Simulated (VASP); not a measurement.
# CaPb3 (Pm-3m) in VASP: notebook

Runs on CaPb3. Level: PBEsol. Tasks: single point.

All numbers are computed with VASP 6.6.1; they aren't measurements. Logs are shortened: lines on timing, memory, paths and dates and some standing lists are left out, and cuts for length are marked.

## (1) The structure

The structure is cubic, space group Pm-3m (No. 221). The conventional cell has a = 4.884 Å, b = 4.884 Å, c = 4.884 Å, α = 90.00°, β = 90.00°, γ = 90.00°. Ca (site symmetry m-3m) is surrounded by 12 Pb at 3.45 Å. Pb (site symmetry 4/mmm) is surrounded by 4 Ca at 3.45 Å and 8 Pb at 3.45 Å.

## (2) Single point, PBEsol

Input file INCAR:

```
SYSTEM = CaPb3
ALGO     = Normal         ! electronic algorithm
EDIFF    = 1E-6           ! SCF threshold, eV
ENCUT    = 520            ! plane-wave cutoff, eV
GGA      = PS             ! functional
ISIF     = 2              ! what is computed and relaxed
ISMEAR   = 0              ! smearing method
LASPH    = .True.         ! aspherical terms in the spheres
LCHARG   = .False.        ! write CHGCAR
LREAL    = .False.        ! projectors in reciprocal space
LWAVE    = .False.        ! write WAVECAR
NBANDS   = 34             ! bands
NELM     = 80             ! most SCF steps
PREC     = Accurate       ! precision mode
SIGMA    = 0.2984         ! smearing width, eV
```

Input file KPOINTS:

```
k-points
0
Gamma
  4 4 4
  0 0 0
```

Input file POSCAR:

```
CaPb3
1.0
    4.8835909924      0.0000000000      0.0000000000
    0.0000000000      4.8835909924      0.0000000000
    0.0000000000      0.0000000000      4.8835909924
Ca Pb
1 3
Direct
    0.0000000000      0.0000000000      0.0000000000
    0.0000000000      0.5000000000      0.5000000000
    0.5000000000      0.0000000000      0.5000000000
    0.5000000000      0.5000000000      0.0000000000
```

Potentials or basis: VASP PAW PBE potentials, release 64 (Ca_sv, Pb_d).

Run with:

```console
> cat potpaw_PBE.64/Ca_sv/POTCAR potpaw_PBE.64/Pb_d/POTCAR > POTCAR
> mpirun -np 1 vasp_std > vasp.out
```

OUTCAR:

```text
SYSTEM = CaPb3
   EDIFF = 1E-6
   ENCUT = 520
   GGA = PS
   ISIF = 2
   ISMEAR = 0
   LASPH = .True.
   LREAL = .False.
   NELM = 80
   PREC = Accurate

 ion  position               nearest neighbor table
   1  0.000  0.000  0.000-   2 3.45   3 3.45   4 3.45   2 3.45   3 3.45   2 3.45   4 3.45   2 3.45
                             3 3.45   4 3.45   3 3.45   4 3.45
   2  0.000  0.500  0.500-   1 3.45   3 3.45   4 3.45   1 3.45   4 3.45   1 3.45   3 3.45   1 3.45
                             3 3.45   4 3.45   4 3.45   3 3.45
   3  0.500  0.000  0.500-   1 3.45   2 3.45   4 3.45   1 3.45   4 3.45   2 3.45   4 3.45   4 3.45
                             1 3.45   2 3.45   1 3.45   2 3.45
   4  0.500  0.500  0.000-   1 3.45   2 3.45   3 3.45   2 3.45   3 3.45   1 3.45   3 3.45   3 3.45
                             1 3.45   2 3.45   2 3.45   1 3.45

  LATTYP: Found a simple cubic cell.
 ALAT       =     4.8835909924

  Lattice vectors:

 A1 = (   4.8835909924,   0.0000000000,   0.0000000000)
 A2 = (   0.0000000000,   4.8835909924,   0.0000000000)
 A3 = (   0.0000000000,   0.0000000000,   4.8835909924)

Analysis of symmetry for initial positions (statically):
=====================================================================
 Subroutine PRICEL returns:
 Original cell was already a primitive cell.

 Routine SETGRP: Setting up the symmetry group for a
 simple cubic supercell.

 Subroutine GETGRP returns: Found 48 space group operations
 (whereof 48 operations were pure point group operations)
 out of a pool of 48 trial point group operations.

The static configuration has the point symmetry O_h .

Analysis of symmetry for dynamics (positions and initial velocities):
=====================================================================
 Subroutine PRICEL returns:
 Original cell was already a primitive cell.

 Routine SETGRP: Setting up the symmetry group for a
 simple cubic supercell.

 Subroutine GETGRP returns: Found 48 space group operations
 (whereof 48 operations were pure point group operations)
 out of a pool of 48 trial point group operations.

The dynamic configuration has the point symmetry O_h .

 Subroutine INISYM returns: Found 48 space group operations
 (whereof 48 operations are pure point group operations),
 and found     1 'primitive' translations

----------------------------------------------------------------------------------------
[... 81 lines left out ...]
   NELM   =     80;   NELMIN=  2; NELMDL= -5     # of ELM steps
   EDIFF  = 0.1E-05   stopping-criterion for ELM
   LREAL  =      F    real-space projection
   EDIFFG = 0.1E-04   stopping-criterion for IOM
   NSW    =      0    number of steps for IOM
   IBRION =     -1    ionic relax: 0-MD 1-quasi-New 2-CG
   NFREE  =      0    steps in history (QN), initial steepest desc. (CG)
   ISIF   =      2    stress and relaxation
   ISYM   =      2    0-nonsym 1-usesym 2-fastsym
   POTIM  = 0.5000    time-step for ionic-motion
   TEBEG  =    0.0;   TEEND  =   0.0 temperature during run
   PSTRESS=    0.0 pullay stress
   NELECT =      52.0000    total number of electrons
   NUPDOWN=      -1.0000    fix difference up-down
   EMIN   =  10.00;   EMAX   =-10.00  energy-range for DOS
   EFERMI =   0.00;   METHOD = LEGACY
   ISMEAR =     0;   SIGMA  =   0.30  broadening in eV -4-tet -1-fermi 0-gaus
   EFERMI_NEDOS =   21; number of points for ismear=-14 and -15
   IALGO  =     38    algorithm
   IMIX   =      4    mixing-type and parameters
     AMIX     =   0.40;   BMIX     =  1.00
     AMIX_MAG =   1.60;   BMIX_MAG =  1.00
  volume/ion in A,a.u.               =      29.12       196.50
  Fermi-wavevector in a.u.,A,eV,Ry     =   1.251229  2.364479 21.300914  1.565573
  Thomas-Fermi vector in A             =   2.385186
   LORBIT       =      0    0 simple, 1 ext, 2 COOP (PROOUT), +10 PAW based schemes
   GGA     = PS    functional components
   LHFCALC =     F    Hartree Fock is set to
   AEXX    =    0.0000 exact exchange contribution
   IVDW    =     0    specifies the selected vdW correction
   LEPSILON=     F    determine dielectric tensor
   LRPA    =     F    only Hartree local field effects (RPA)
 non-spin polarized calculation
 Gauss-broadening in eV      SIGMA  =   0.30
  energy-cutoff  :      520.00
  volume of cell :      116.47
 maximum number of plane-waves:      3178
   NGX = 19   NGY = 19   NGZ = 19

 number of electron      52.0000012 magnetization

 Free energy of the ion-electron system (eV)
  ---------------------------------------------------
  ext. energy  EPLUGINS =         0.00000000
  ---------------------------------------------------
  free energy    TOTEN  =       -15.50864903 eV

  energy without entropy =      -15.40079916  energy(sigma->0) =      -15.45472409

 E-fermi :   6.4501     XC(G=0): -10.1594

 val. band max:        6.3056999981   @ k =   0.5000   0.2500   0.0000
 cond. band min:       6.6040130342   @ k =   0.5000   0.0000   0.0000
 fundamental gap:      0.2983130361
 Fermi energy:         6.4500905476

 k-point     1 :       0.0000    0.0000    0.0000
  band No.  band energies     occupation
      1     -34.8112      2.00000
      2     -15.9196      2.00000
      3     -15.9196      2.00000
      4     -15.9196      2.00000
      5     -10.5050      2.00000
      6     -10.5050      2.00000
[... 359 lines left out ...]
     33      12.4131      0.00000
     34      12.4330      0.00000

------------------------ aborting loop because EDIFF is reached ----------------------------------------

  FORCE on cell =-STRESS in cart. coord.  units (eV):
  Direction    XX          YY          ZZ          XY          YZ          ZX
  --------------------------------------------------------------------------------------
  -------------------------------------------------------------------------------------
  Total       -0.0239410     -0.0239410     -0.0239410      0.0000000      0.0000000     -0.0000000
  in kB       -0.3293335     -0.3293335     -0.3293335      0.0000000      0.0000000     -0.0000000
  external PRESSURE =      -0.3293335 kB  Pullay stress =       0.0000000 kB

 VOLUME and BASIS-vectors are now :
 -----------------------------------------------------------------------------
  energy-cutoff  :      520.00
  volume of cell :      116.47
      direct lattice vectors                 reciprocal lattice vectors
     4.883590992  0.000000000  0.000000000     0.204767353  0.000000000  0.000000000
     0.000000000  4.883590992  0.000000000     0.000000000  0.204767353  0.000000000
     0.000000000  0.000000000  4.883590992     0.000000000  0.000000000  0.204767353

 POSITION                                       TOTAL-FORCE (eV/Angst)
 -----------------------------------------------------------------------------------
      0.00000      0.00000      0.00000         0.000000      0.000000      0.000000
      0.00000      2.44180      2.44180         0.000000      0.000000      0.000000
      2.44180      0.00000      2.44180         0.000000      0.000000      0.000000
      2.44180      2.44180      0.00000         0.000000      0.000000      0.000000
 -----------------------------------------------------------------------------------
    total drift:                                0.000000      0.000000      0.000000

  FREE ENERGIE OF THE ION-ELECTRON SYSTEM (eV)
  ---------------------------------------------------
  free  energy   TOTEN  =       -15.5086490252 eV

  energy  without entropy=      -15.4007991551  energy(sigma->0) =      -15.45472409
```

Run time: 21 s. Hardware: 1 thread of AMD EPYC 9R45 (Zen 5), shared host; peak memory 0.18 GiB.

Results:

* Free energy: -15.5086 eV
* Pressure: 0.0 GPa
* Band gap on the k mesh: none (metal or under the smearing width)

Caveat: the PAW data sets were made with another functional, which shifts forces and pressure a little.

## (3) Single point, PBEsol

Input file INCAR:

```
ALGO = Normal ; EDIFF = 1E-7
ENCUT = 520 ; GGA = PS
ISIF = 2 ; ISMEAR = -1
LASPH = T ; LCHARG = T
LELF = T ; LREAL = F
LVHAR = T ; LWAVE = F
NBANDS = 34 ; NELM = 100
PREC = Accurate ; SIGMA = 0.1
```

Input file KPOINTS:

```
k-points
0
Gamma
  4 4 4
```

Input file POSCAR:

```
CaPb3
1.0
    4.8846028642      0.0000000000      0.0000000000
    0.0000000000      4.8846028642      0.0000000000
    0.0000000000      0.0000000000      4.8846028642
Ca Pb
1 3
Direct
    0.0000000000      0.0000000000      0.0000000000
    0.0000000000      0.5000000000      0.5000000000
    0.5000000000      0.0000000000      0.5000000000
    0.5000000000      0.5000000000      0.0000000000
```

Potentials or basis: VASP PAW PBE potentials, release 64 (Ca_sv, Pb_d).

Run with:

```console
> cat potpaw_PBE.64/Ca_sv/POTCAR potpaw_PBE.64/Pb_d/POTCAR > POTCAR
> mpirun -np 1 vasp_std > vasp.out
```

Wall time 23 s (1 thread of AMD EPYC 9R45 (Zen 5), shared host); peak memory 0.18 GiB.

It converged, with:

* Free energy: -15.4951 eV
* Pressure: 0.0 GPa
* Band gap on the k mesh: none (metal or under the smearing width)

Levels at points of the mesh, in eV from the Fermi level:
```
           k point  band 22  band 23  band 24  band 25  band 26  band 27  band 28  band 29  band 30  band 31
(0.00, 0.00, 0.00)    -6.60    -2.53    -2.53    -2.53     1.90     2.26     2.26     2.26     2.55     2.55
(0.50, 0.00, 0.00)    -6.38    -1.75    -1.75    -0.69    -0.49     0.17     0.17     1.11     2.80     3.14
(0.50, 0.50, 0.00)    -8.47    -3.86    -0.92    -0.36    -0.36     0.39     0.39     0.61     2.71     2.90
(0.50, 0.50, 0.50)    -8.13    -4.25    -3.16    -3.16    -3.16     1.37     3.46     3.46     3.68     3.68
```

Caveat: the PAW data sets were made with another functional, which shifts forces and pressure a little. The run has no spin-orbit coupling, so splittings on Pb are missing.
